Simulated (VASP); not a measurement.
Here is a VASP 6.6.1 calculation.

Contents of POSCAR:

```
Si
1.0
    2.6391948715      0.0000000000      0.0000000000
   -1.3195974358      2.2856098043      0.0000000000
    0.0000000000      0.0000000000      4.5531575356
Si
2
Direct
    0.2471328021      0.6666666667      0.2500000000
    0.7528671979      0.3333333333      0.7500000000
```

File INCAR.step1:

```
SYSTEM = Si
PREC = Accurate ; ENCUT = 520
ISMEAR = 0 ; SIGMA = 0.15
LREAL = .False. ; LASPH = .True.
NELM = 100 ; NBANDS = 11
GGA = PE ; ALGO = Normal
EDIFF = 1E-4 ; LWAVE = .True.
LCHARG = .False.
```

INCAR.step2

```
SYSTEM = Si
PREC = Accurate ; ENCUT = 520
EDIFF = 1E-7 ; ISMEAR = 0
SIGMA = 0.15 ; LREAL = .False.
LASPH = .True. ; NELM = 100
ALGO = Normal ; ISIF = 2
LWAVE = .False. ; LCHARG = .False.
METAGGA = R2SCAN ; LMIXTAU = .True.
NBANDS = 11 ; ISTART = 1
```

File KPOINTS:

```
regular mesh
0
Gamma
  24 24 14
  0 0 0
```

Potentials or basis: VASP PAW PBE potentials, release 64 (Si).

Launch:

```bash
$ cat potpaw_PBE.64/Si/POTCAR > POTCAR
$ cp INCAR.step1 INCAR
$ mpirun -np 1 vasp_std > vasp.out
$ cp INCAR.step2 INCAR
$ mpirun -np 1 vasp_std > vasp.out
```

Predict the largest force.

0.264 eV/Å.

Predict the pressure.

1.9 GPa.

Estimate the band gap on the k mesh.

zero (band 4 reaches 20.43 eV, above the bottom of band 5 at 6.86 eV).

Stress tensor (GPa, compression positive):
```
 1.96 -0.85  0.00
-0.85  1.35  0.00
 0.00  0.00  2.32
```

Caveat: the cell differs from its parent crystal (mode 1 (-103.9 1/cm) frozen in, largest displacement +0.228 Å); the PAW data sets were made with another functional, which shifts forces and pressure a little.

Timing: the r2SCAN single point behind this (2 atoms in its input) took 26 min of wall time on one MPI rank of Intel Xeon 6975P-C (Granite Rapids). The host was shared with other jobs.
